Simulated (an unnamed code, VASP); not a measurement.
# TiS2: VASP beside the unnamed code

Aim: how closely do two programs agree when they are given the same cell, functional and k mesh?

Main program and level: unnamed code; plane waves, with VASP 6.6.1 beside it; single point at PBE.

The database entry behind the starting cell is an old determination (1949), so it need not match the best structure at ambient conditions.

## (1) The starting structure

The cell holds 6 atoms: 4 S and 2 Ti. Cell: a = 3.412 Å, b = 3.412 Å, c = 23.543 Å, α = 90.0°, β = 90.0°, γ = 120.0°. It derives from TiS2. The (0 0 1) slab of TiS2, cut from the database cell (so at first; earlier steps may have moved the atoms). Vacuum lies along c.

Coordinates:

```cif
data_structure
_symmetry_space_group_name_H-M 'P 1'
_symmetry_Int_Tables_number 1
_cell_length_a 3.4120
_cell_length_b 3.4120
_cell_length_c 23.5425
_cell_angle_alpha 90.000
_cell_angle_beta 90.000
_cell_angle_gamma 120.000
_cell_volume 237.36
loop_
_atom_site_label
_atom_site_type_symbol
_atom_site_fract_x
_atom_site_fract_y
_atom_site_fract_z
_atom_site_occupancy
S1 S 0.66667 0.33333 0.31857 1
S2 S 0.33333 0.66667 0.43952 1
S3 S 0.66667 0.33333 0.58732 1
S4 S 0.33333 0.66667 0.70819 1
Ti5 Ti 0.00000 0.00000 0.37905 1
Ti6 Ti 0.00000 0.00000 0.64767 1
```

## (2) the unnamed code: single point, PBE

The unnamed code runs on its default PAW (the set named soft_2) files.

With cell and atoms fixed, the geometry can't cause a difference; cores, projectors, grids and the points listed under the comparison can.

The input, input.yaml:

```yaml
crystal:
  lattice:
    - [3.4120005726, 0.0, 0.0]
    - [-1.7060002863, 2.9548791736, 0.0]
    - [0.0, 0.0, 23.5425]
  atoms:
    - { symbol: S, position: [0.66666667, 0.33333333, 0.31857279] }
    - { symbol: S, position: [0.33333333, 0.66666667, 0.43952426] }
    - { symbol: S, position: [0.66666667, 0.33333333, 0.5873173448] }
    - { symbol: S, position: [0.33333333, 0.66666667, 0.7081886582] }
    - { symbol: Ti, position: [0.0, 0.0, 0.37904853] }
    - { symbol: Ti, position: [0.0, 0.0, 0.6476689774] }
hamiltonian:
  xc: pbe
  pseudopotentials: { kind: paw }
kpoints:
  mp_grid: { grid: [9, 9, 1] }
scf:
  occupations: { method: gaussian, width: 0.05 }
  n_extra_bands: 5
efield:
  axis: 3
  dipole_correction: true
  ramp_width: 0.04
output:
  forces: true
  eigenvalues: true
```

The run is started by

```
$ dft run input.yaml --threads 4 --pin off --max-ram 9216MiB --backend cpu --events-out ev --progress --plain --runs-dir out
```

Numbers of over 12 decimals in the logs are rounded to 6 here.

Output:

```text
scf.n_extra_bands = 5 over 24 filled bands (N_el = 48.0): the run solves 29 bands
Engine: dft, x86_64-unknown-linux-gnu
Pseudopotentials: kind: paw
Pseudopotential: S, paw, valence charge 6, recommended cutoff 420 eV (normal), S.paw
Pseudopotential: Ti, paw, valence charge 12, recommended cutoff 420 eV (normal), Ti.paw
Functional definition: PBE
  parameter kappa = 0.804
  parameter beta = 0.066725
  exchange = pbe_x(kappa = kappa, mu = beta*pi^2/3)
  correlation = pbe_c(beta = beta)
Crystal: 6 atoms, lattice volume = 237.357 Å³
Basis set: ecut = 420 eV, 4639 PW (Γ), exchange–correlation on 48×48×320 points (8 copies of the dense FFT grid, shifted against one another)
Bands: 29, of which v1, the nominal top of the filled ones, is band 24 counted from 1 (23 counted from 0)
Symmetry: 6 space group operations
Space group: P3m1 (ITA 156), of the structure as read, at distance tolerance 6.2e-5 Å
k-points: 12 of 81 (time reversal used)
Non-local potential: S, projectors of the file, l = 0: 2, l = 1: 2, l = 2: 2
Non-local potential: Ti, projectors of the file, l = 0: 3, l = 1: 2, l = 2: 3, l = 3: 1
PAW form: soft (Blöchl's): semilocal exchange-correlation on the pseudo side does not see the compensation charge
PAW one-centre angular grid: S, 110 points (default); XC on 64 Gauss nodes
PAW one-centre angular grid: Ti, 590 points (default); XC on 64 Gauss nodes
Initial density: superposition of atomic densities (neutral atoms: chi_scale 0, normalization atom), corrected by the library's trained network
Initial wavefunctions: pseudopotential atomic-orbital guess
Functional: x = pbe(κ = 0.804, μ = 0.219515), c = pbe(β = 0.066725)
SCF iter   1: F=—  HF=-8615.386228 eV  |F-HF|=—  |Δ(HF+E_count)|=         —  Δρ=2.66e-3  dr2=3.42e-2  ethr=1.77e-3  p=-0.000 e·Å  D=-2.32e-4 V/Å  ΔV_dip=0.01 eV  dr2_dipole=6.64e-7  V_vac-E_F(+/−)=5.81/5.80 eV  ⟨swp⟩=6.7  Hψ=1626  notcnv=0
efield: sawtooth ramp at fractional position 0.9934 (placed from the atoms, in the widest stretch of the axis that holds none; the zero of the levels goes with the place), width 0.0400; the density the first Hamiltonian is built on has a dipole p = -0.000 e·Å; the dipole correction subtracts the counter field D = -2.32e-4 V/Å, which shifts the + side's vacuum level by +0.01 eV against the − side's; the planar-averaged density in the ramp window peaks in size at 7.9e-5 e/Å³
preconditioner: auto → LDOS  [insulator: Δε(μ)=0.062 eV  Ē_g=6.371 eV  σ=0.050 eV  W_gap=0.60  n_scr=14 (ndim 8)  ℏωp=13.6 eV  f_vac=0.474  D(μ)=1.60/eV (n_scr^D=8)  ε∞_Penn≈5.6  β→1.0]
SCF iter   2: F=—  HF=-8615.396957 eV  |F-HF|=—  |Δ(HF+E_count)|=   1.07e-2  Δρ=4.70e-3  dr2=1.15e-1  ethr=7.13e-5  p=-0.001 e·Å  D=-5.20e-4 V/Å  ΔV_dip=0.01 eV  dr2_dipole=1.24e-6  V_vac-E_F(+/−)=5.89/5.88 eV  ⟨swp⟩=2.8  Hψ=811  notcnv=0  defer=10
SCF iter   3: F=—  HF=-8615.385482 eV  |F-HF|=—  |Δ(HF+E_count)|=   1.15e-2  Δρ=4.75e-4  dr2=1.05e-3  ethr=7.13e-5  p=-0.000 e·Å  D=-1.54e-4 V/Å  ΔV_dip=0.00 eV  dr2_dipole=4.76e-7  V_vac-E_F(+/−)=5.78/5.77 eV  ⟨swp⟩=2.2  Hψ=535  notcnv=0  defer=10
SCF iter   4: F=—  HF=-8615.385379 eV  |F-HF|=—  |Δ(HF+E_count)|=   1.02e-4  Δρ=7.22e-5  dr2=3.55e-5  ethr=2.19e-6  p=-0.000 e·Å  D=-2.48e-4 V/Å  ΔV_dip=0.01 eV  dr2_dipole=2.14e-7  V_vac-E_F(+/−)=5.77/5.77 eV  ⟨swp⟩=2.2  Hψ=526  notcnv=0  defer=10
SCF iter   5: F=—  HF=-8615.385215 eV  |F-HF|=—  |Δ(HF+E_count)|=   1.65e-4  Δρ=2.20e-5  dr2=2.82e-6  ethr=7.39e-8  p=-0.000 e·Å  D=-2.11e-4 V/Å  ΔV_dip=0.00 eV  dr2_dipole=4.59e-10  V_vac-E_F(+/−)=5.78/5.78 eV  ⟨swp⟩=2.0  Hψ=509  notcnv=0  defer=10
SCF iter   6: F=-8615.385215 eV  HF=-8615.385215 eV  |F-HF|=1.24e-7  |Δ(HF+E_count)|=   4.38e-8  Δρ=3.89e-6  dr2=2.84e-8  ethr=2.08e-10  p=-0.000 e·Å  D=-2.22e-4 V/Å  ΔV_dip=0.01 eV  dr2_dipole=7.27e-10  V_vac-E_F(+/−)=5.78/5.77 eV  ⟨swp⟩=8.8  Hψ=1958  notcnv=0
SCF 1 converged in 6 iterations: F = -8615.385215 eV  dr2 = 2.84e-8
  greatest PAW one-centre occupation: 0.999 electrons in one spin orbital (limit 2), on the Ti atom at site 5 (counted from 0), in its partial waves of l = 0
SCF converged after 6 iterations
Free energy (F): -8615.385215 eV
Harris-Foulkes:  -8615.385215 eV  (|F-HF|=1.24e-7)
Internal energy: -8615.382209 eV  (E = F + TS)
E sigma→0 (E₀):  -8615.383712 eV
Entropy (-TS):   -0.003006 eV (-0.501 meV/atom)
Fermi energy:    0.803027 eV
Dipole field:    D = -0.000189 V/Å  (p = -0.000247 e·Å, saw-weighted, corrected)
Work function:   Φ+ = 5.7791 eV   Φ− = 5.7747 eV
Levels:          The Fermi level and band energies are counted from a zero that moves with the ramp; work functions are not
--- Per-component energies (eV) ---
  E_band       = -766.478425
  E_kinetic    = 969.184363
  E_local      = -24399.775158  (includes V_loc(G=0)·N_el)
  E_nonlocal   = 125.206040
  E_hartree    = 11745.183597
  E_xc         = -584.284368
  E_vxc        = -594.698597  (∫ρ·V_xc dr)
  E_paw        = -4493.421289  (= ΣΔE_a)
  E_vpaw       = -356.753331  (= ΣTr[D̂ρ^β])
  E_aug_tail   = 0.000277  (compensation charges beyond the density's cutoff)
  E_efield     = 0.000000  (sawtooth field / dipole correction)
  E_vefield    = -0.000000  (∫n·V_field dr)
  E_ewald      = 8022.524330
  E_smearing   = -0.003006  (= −TS)
  E_closure    = 0.000000  (closes the sum)
  Σ components = -8615.385215   (vs F -8615.385215, Δ=0.00e0)
--- Forces (eV/Å), atoms counted from 1 ---
  atom   1  S      0.00000000     0.00000000     0.02791794
  atom   2  S     -0.00000000    -0.00000000    -0.04989219
  atom   3  S      0.00000000     0.00000000     0.02563546
  atom   4  S     -0.00000000    -0.00000000    -0.03042884
  atom   5  Ti     0.00000000    -0.00000000     0.01267507
  atom   6  Ti     0.00000000     0.00000000     0.01410123
  max |Σ_I F_I| component: 8.67e-6 eV/Å
--- Band table (eV; the first three rows and the last of 12) ---
  k-point 0: bands = [... 20 lower, 0.7820, 0.7820, 0.8038, 0.8038, 1.2254, 1.2254, 1.2276, 1.2276, ... 1 higher]
  k-point 1: bands = [... 20 lower, -0.2414, -0.0510, 0.2187, 0.2419, 1.3877, 1.4059, 1.7558, 1.7615, ... 1 higher]
  k-point 2: bands = [... 20 lower, -0.3436, -0.3381, -0.3149, -0.0443, 1.1989, 1.2487, 2.1840, 2.1977, ... 1 higher]
  k-point 11: bands = [... 20 lower, -1.6660, -1.6647, -1.5799, -1.5788, 1.9038, 1.9074, 2.3365, 2.3375, ... 1 higher]
```

Run time: 1.3 s. Hardware: 4 threads of Intel Xeon Platinum 8375C at 2.90GHz (Ice Lake), shared host; peak memory 0.57 GiB.

## (3) VASP: single point, PBE

The same cell, functional, mesh and smearing now go to VASP, with its own data sets and cutoff.

Lines of VASP's logs that name or quote its potential files are left out.

The input, INCAR:

```
SYSTEM = TiS2
PREC = Normal
ENCUT = 300
EDIFF = 1E-06
NELM = 120
ISMEAR = 0
SIGMA = 0.05
LREAL = .FALSE.
ALGO = Fast
GGA = PE
NBANDS = 32
LORBIT = 11
LWAVE = .FALSE.
LCHARG = .TRUE.
IDIPOL = 3
LDIPOL = .TRUE.
DIPOL = 0.5 0.5 0.513
LVHAR = .TRUE.
LVACPOTAV = .TRUE.
LELF = .TRUE.
NEDOS = 1500
```

The input, POSCAR:

```
TiS2
1.0
    3.4120005726      0.0000000000      0.0000000000
   -1.7060002863      2.9548791736      0.0000000000
    0.0000000000      0.0000000000     23.5425000000
S Ti
4 2
Direct
    0.6666666700      0.3333333300      0.3185727900
    0.3333333300      0.6666666700      0.4395242600
    0.6666666700      0.3333333300      0.5873173448
    0.3333333300      0.6666666700      0.7081886582
    0.0000000000      0.0000000000      0.3790485300
    0.0000000000      0.0000000000      0.6476689774
```

The input, KPOINTS:

```
Automatic mesh
0
Gamma
9 9 1
0 0 0
```

PAW data sets: S and Ti (PBE family, release 64).

The run is started by

```
$ mpirun -np 2 vasp_std
```

Output:

```text
[banner, memory and clock lines left out]
running    2 mpi-ranks, on    1 nodes
 distrk:  each k-point on    2 cores,    1 groups
 distr:  one band on    1 cores,    2 groups

 POSCAR found type information on POSCAR S Ti
 POSCAR found :  2 types and       6 ions
 LDA part: xc-table for (Slater+PW92), standard interpolation
 POSCAR, INCAR and KPOINTS ok, starting setup
 FFT: planning ... GRIDC
 FFT: planning ... GRID_SOFT
 FFT: planning ... GRID
 WAVECAR not read
 entering main loop
       N       E                     dE             d eps       ncg     rms          rms(c)
DAV:   1     0.187684674906E+03    0.18768E+03   -0.81726E+03   768   0.519E+02
DAV:   2    -0.155998114996E+02   -0.20328E+03   -0.18646E+03   928   0.146E+02
DAV:   3    -0.466061872139E+02   -0.31006E+02   -0.30242E+02   992   0.637E+01
DAV:   4    -0.474361776081E+02   -0.82999E+00   -0.82902E+00   928   0.123E+01
DAV:   5    -0.474569532529E+02   -0.20776E-01   -0.20773E-01  1064   0.197E+00    0.250E+01
RMM:   6    -0.413573115177E+02    0.60996E+01   -0.22239E+01   852   0.201E+01    0.117E+01
RMM:   7    -0.409242591452E+02    0.43305E+00   -0.33907E+00   781   0.768E+00    0.117E+01
RMM:   8    -0.399269974394E+02    0.99726E+00   -0.46043E+00   842   0.937E+00    0.586E+00
RMM:   9    -0.396692842305E+02    0.25771E+00   -0.80756E-01   841   0.446E+00    0.308E+00
RMM:  10    -0.395197328554E+02    0.14955E+00   -0.82270E-02   914   0.148E+00    0.699E-01
RMM:  11    -0.395197680365E+02   -0.35181E-04   -0.30353E-02   919   0.647E-01    0.442E-01
RMM:  12    -0.395185988072E+02    0.11692E-02   -0.24018E-03   954   0.232E-01    0.403E-01
RMM:  13    -0.395182415374E+02    0.35727E-03   -0.69230E-04  1018   0.109E-01    0.359E-01
RMM:  14    -0.395180598347E+02    0.18170E-03   -0.15272E-03   925   0.145E-01    0.146E-01
[...]
RMM:  21    -0.395181300251E+02    0.87038E-05   -0.15700E-04  1179   0.337E-02    0.104E-02
RMM:  22    -0.395181435003E+02   -0.13475E-04   -0.43888E-06   880   0.106E-02    0.118E-02
RMM:  23    -0.395181684944E+02   -0.24994E-04   -0.24081E-05  1026   0.135E-02    0.901E-03
RMM:  24    -0.395182019505E+02   -0.33456E-04   -0.43077E-06   827   0.626E-03    0.800E-03
RMM:  25    -0.395182235782E+02   -0.21628E-04   -0.90107E-06   922   0.827E-03    0.273E-03
RMM:  26    -0.395182353306E+02   -0.11752E-04   -0.84959E-07   670   0.400E-03    0.204E-03
RMM:  27    -0.395182373123E+02   -0.19817E-05   -0.16212E-07   571   0.157E-03    0.214E-03
RMM:  28    -0.395182381109E+02   -0.79854E-06   -0.58558E-08   524   0.107E-03
|                                                                             |
|           W    W    AA    RRRRR   N    N  II  N    N   GGGG   !!!           |
|           W    W   A  A   R    R  NN   N  II  NN   N  G    G  !!!           |
|           W    W  A    A  R    R  N N  N  II  N N  N  G       !!!           |
|           W WW W  AAAAAA  RRRRR   N  N N  II  N  N N  G  GGG   !            |
|           WW  WW  A    A  R   R   N   NN  II  N   NN  G    G                |
|           W    W  A    A  R    R  N    N  II  N    N   GGGG   !!!           |
|                                                                             |
|     Did not find any points to average over, which means that no vacuum     |
|     field-free region was found. Please increase the size of  your cell     |
|     in the dimension of the dipole correction to obtain accurate            |
|     workfunction values.                                                    |
|                                                                             |

   1 F= -.39518238E+02 E0= -.39516608E+02  d E =-.326084E-02
```

OUTCAR, selected parts (step 3):

```text
ion  position               nearest neighbor table
   1  0.667  0.333  0.319-   5 2.43   5 2.43   5 2.43
   2  0.333  0.667  0.440-   5 2.43   5 2.43   5 2.43
   3  0.667  0.333  0.587-   6 2.43   6 2.43   6 2.43
   4  0.333  0.667  0.708-   6 2.43   6 2.43   6 2.43
   5  0.000  0.000  0.379-   2 2.43   2 2.43   2 2.43   1 2.43   1 2.43   1 2.43
   6  0.000  0.000  0.648-   3 2.43   3 2.43   3 2.43   4 2.43   4 2.43   4 2.43

  LATTYP: Found a hexagonal cell.
 ALAT       =     3.4120005726
 C/A-ratio  =     6.8999109171

 Subroutine GETGRP returns: Found  6 space group operations
 (whereof  6 operations were pure point group operations)

The static configuration has the point symmetry C_3v.

 Found     12 irreducible k-points:

   k-points           NKPTS =     12   k-points in BZ     NKDIM =     12   number of bands    NBANDS=     32

   dimension x,y,z NGX =    14 NGY =   14 NGZ =  100
   dimension x,y,z NGXF=    28 NGYF=   28 NGZF=  200

   ENCUT  =  300.0 eV  22.05 Ry    4.70 a.u.   4.82  4.82 33.25*2*pi/ulx,y,z

   NELECT =      32.0000    total number of electrons

 k-points in reciprocal lattice and weights: Automatic mesh
   0.00000000  0.00000000  0.00000000       0.012
   0.11111111  0.00000000  0.00000000       0.074
   0.22222222  0.00000000  0.00000000       0.074
   0.33333333 -0.00000000  0.00000000       0.074
   0.44444444  0.00000000  0.00000000       0.074
   0.11111111  0.11111111  0.00000000       0.074
   0.22222222  0.11111111  0.00000000       0.148
   0.33333333  0.11111111  0.00000000       0.148
   0.44444444  0.11111111  0.00000000       0.074
   0.22222222  0.22222222  0.00000000       0.074
   0.33333333  0.22222222  0.00000000       0.148
   0.33333333  0.33333333  0.00000000       0.025

 dipolmoment           0.000000      0.000000      0.000251 electrons x Angstroem

 average (electrostatic) potential at core
       1 -92.3050       2 -92.3247       3 -92.3281       4 -92.3019       5 -31.7958
       6 -31.7956

 E-fermi :  -1.1387

 k-point     1 :       0.0000    0.0000    0.0000
  band No.  band energies     occupation
    ...
     10      -3.8886      2.00000
     11      -2.8393      2.00000
     12      -2.1873      2.00000
     13      -1.1222      0.63887
     14      -1.1219      0.63421
     15      -1.1000      0.27290
     16      -1.0997      0.27005
     17      -0.7560      0.00000
     18      -0.7559      0.00000
     19      -0.7536      0.00000
    ...

 k-point     2 :       0.1111    0.0000    0.0000
  band No.  band energies     occupation
    ...
     12      -2.1889      2.00000
     13      -2.1561      2.00000
     14      -1.9620      2.00000
     15      -1.7038      2.00000
     16      -1.6808      2.00000
     17      -0.5873      0.00000
     18      -0.5684      0.00000
     19      -0.2139      0.00000
     20      -0.2075      0.00000
     21       0.0499      0.00000
    ...

 k-point     3 :       0.2222    0.0000    0.0000
  band No.  band energies     occupation
    ...
     12      -3.6471      2.00000
     13      -2.2636      2.00000
     14      -2.2610      2.00000
     15      -2.2351      2.00000
     16      -1.9681      2.00000
     17      -0.7725      0.00000
     18      -0.7232      0.00000
     19       0.1961      0.00000
     20       0.2102      0.00000
     21       0.3607      0.00000
    ...

  Total       -0.7471889     -0.7471889     -0.2566023      0.0000000      0.0000000      0.0000000
  in kB       -5.0435877     -5.0435877     -1.7320870      0.0000000      0.0000000      0.0000000
  external PRESSURE =      -3.9397541 kB  Pullay stress =       0.0000000 kB

  energy-cutoff  :      300.00
  volume of cell :      237.36
      direct lattice vectors                 reciprocal lattice vectors
     3.412000573  0.000000000  0.000000000     0.293083186  0.169211657  0.000000000
    -1.706000286  2.954879174  0.000000000     0.000000000  0.338423313  0.000000000
     0.000000000  0.000000000 23.542500000     0.000000000  0.000000000  0.042476373

 POSITION                                       TOTAL-FORCE (eV/Angst)
 -----------------------------------------------------------------------------------
      1.70600      0.98496      7.50000        -0.000000      0.000000      0.011469
     -0.00000      1.96992     10.34750         0.000000     -0.000000     -0.035851
      1.70600      0.98496     13.82692         0.000000     -0.000000      0.010796
     -0.00000      1.96992     16.67253         0.000000     -0.000000     -0.015909
      0.00000      0.00000      8.92375         0.000000     -0.000000      0.018109
      0.00000      0.00000     15.24775         0.000000     -0.000000      0.011387
 -----------------------------------------------------------------------------------
    total drift:                               -0.000002     -0.000001     -0.006841

  FREE ENERGIE OF THE ION-ELECTRON SYSTEM (eV)
  ---------------------------------------------------
  free  energy   TOTEN  =       -39.5182381109 eV

  energy  without entropy=      -39.5149772743  energy(sigma->0) =      -39.51660769

 vacuum level on the upper side and lower side of the slab         4.643         4.638

 total charge
# of ion       s       p       d       tot
------------------------------------------
    1        1.358   2.368   0.000   3.725
    2        1.358   2.367   0.000   3.724
    3        1.358   2.368   0.000   3.725
    4        1.358   2.367   0.000   3.725
    5        0.447   0.779   2.407   3.634
    6        0.448   0.780   2.408   3.636
--------------------------------------------------
tot          6.326  11.029   4.815  22.169

[... 3 further parts left out ...]
```

This run has no spin polarisation, so a moment on Ti, if there is one, isn't seen. LASPH is off, so gradient terms of the non-spherical density inside the spheres are left out; for open d or f shells this can shift gaps and moments. The data set Ti keeps the semicore shell frozen, which is cheaper and a little less accurate.

## (4) Comparison

Known differences besides the potentials themselves: the data sets hold 48 valence electrons in the unnamed code (default PAW (the set named soft_2) files) and 32 in VASP; the cutoff is 420 eV in the unnamed code and 300 eV in VASP (PREC = Normal); VASP leaves aspherical gradient terms in its spheres out (LASPH is not set), the unnamed code keeps them. Total energies have different zeros and are not compared.

Both answers:

| quantity | unnamed code | VASP | difference |
| --- | --- | --- | --- |
| work function, lower of the two faces (eV) | 5.77 | 5.78 | 0.00 |
| work function, higher of the two faces (eV) | 5.78 | 5.78 | 0.00 |

At this near-relaxed geometry the largest component of a force difference is 16 meV/Å. VASP's log warns that it found no field-free region in the vacuum, so its work functions are uncertain.

## (5) Results

- difference in work function, higher of the two faces (single point, PBE): -0.0026 eV
- r.m.s. force difference (single point, PBE): 7.2 meV/Å

What this shows: The r.m.s. force difference is 7.2 meV/Å (single point, PBE), within the 12 meV/Å picked in this series as the mark of a large difference. Such differences can come from data sets, numerical settings and the points named under the comparisons, not from the functional's error against experiment.

[Lines on the potential files, build, host, timing and source positions are cut from VASP's logs without a mark.]

[Logs are printed without paths, hosts, clocks, repeated set-up lines and the standing remarks that a program may print on its own settings, such as how far it seeks lower states.]

[Hosts, paths, dates, database ids (printed as entryN), source tags and the programs' standing remarks are cut or masked in the printed files.]
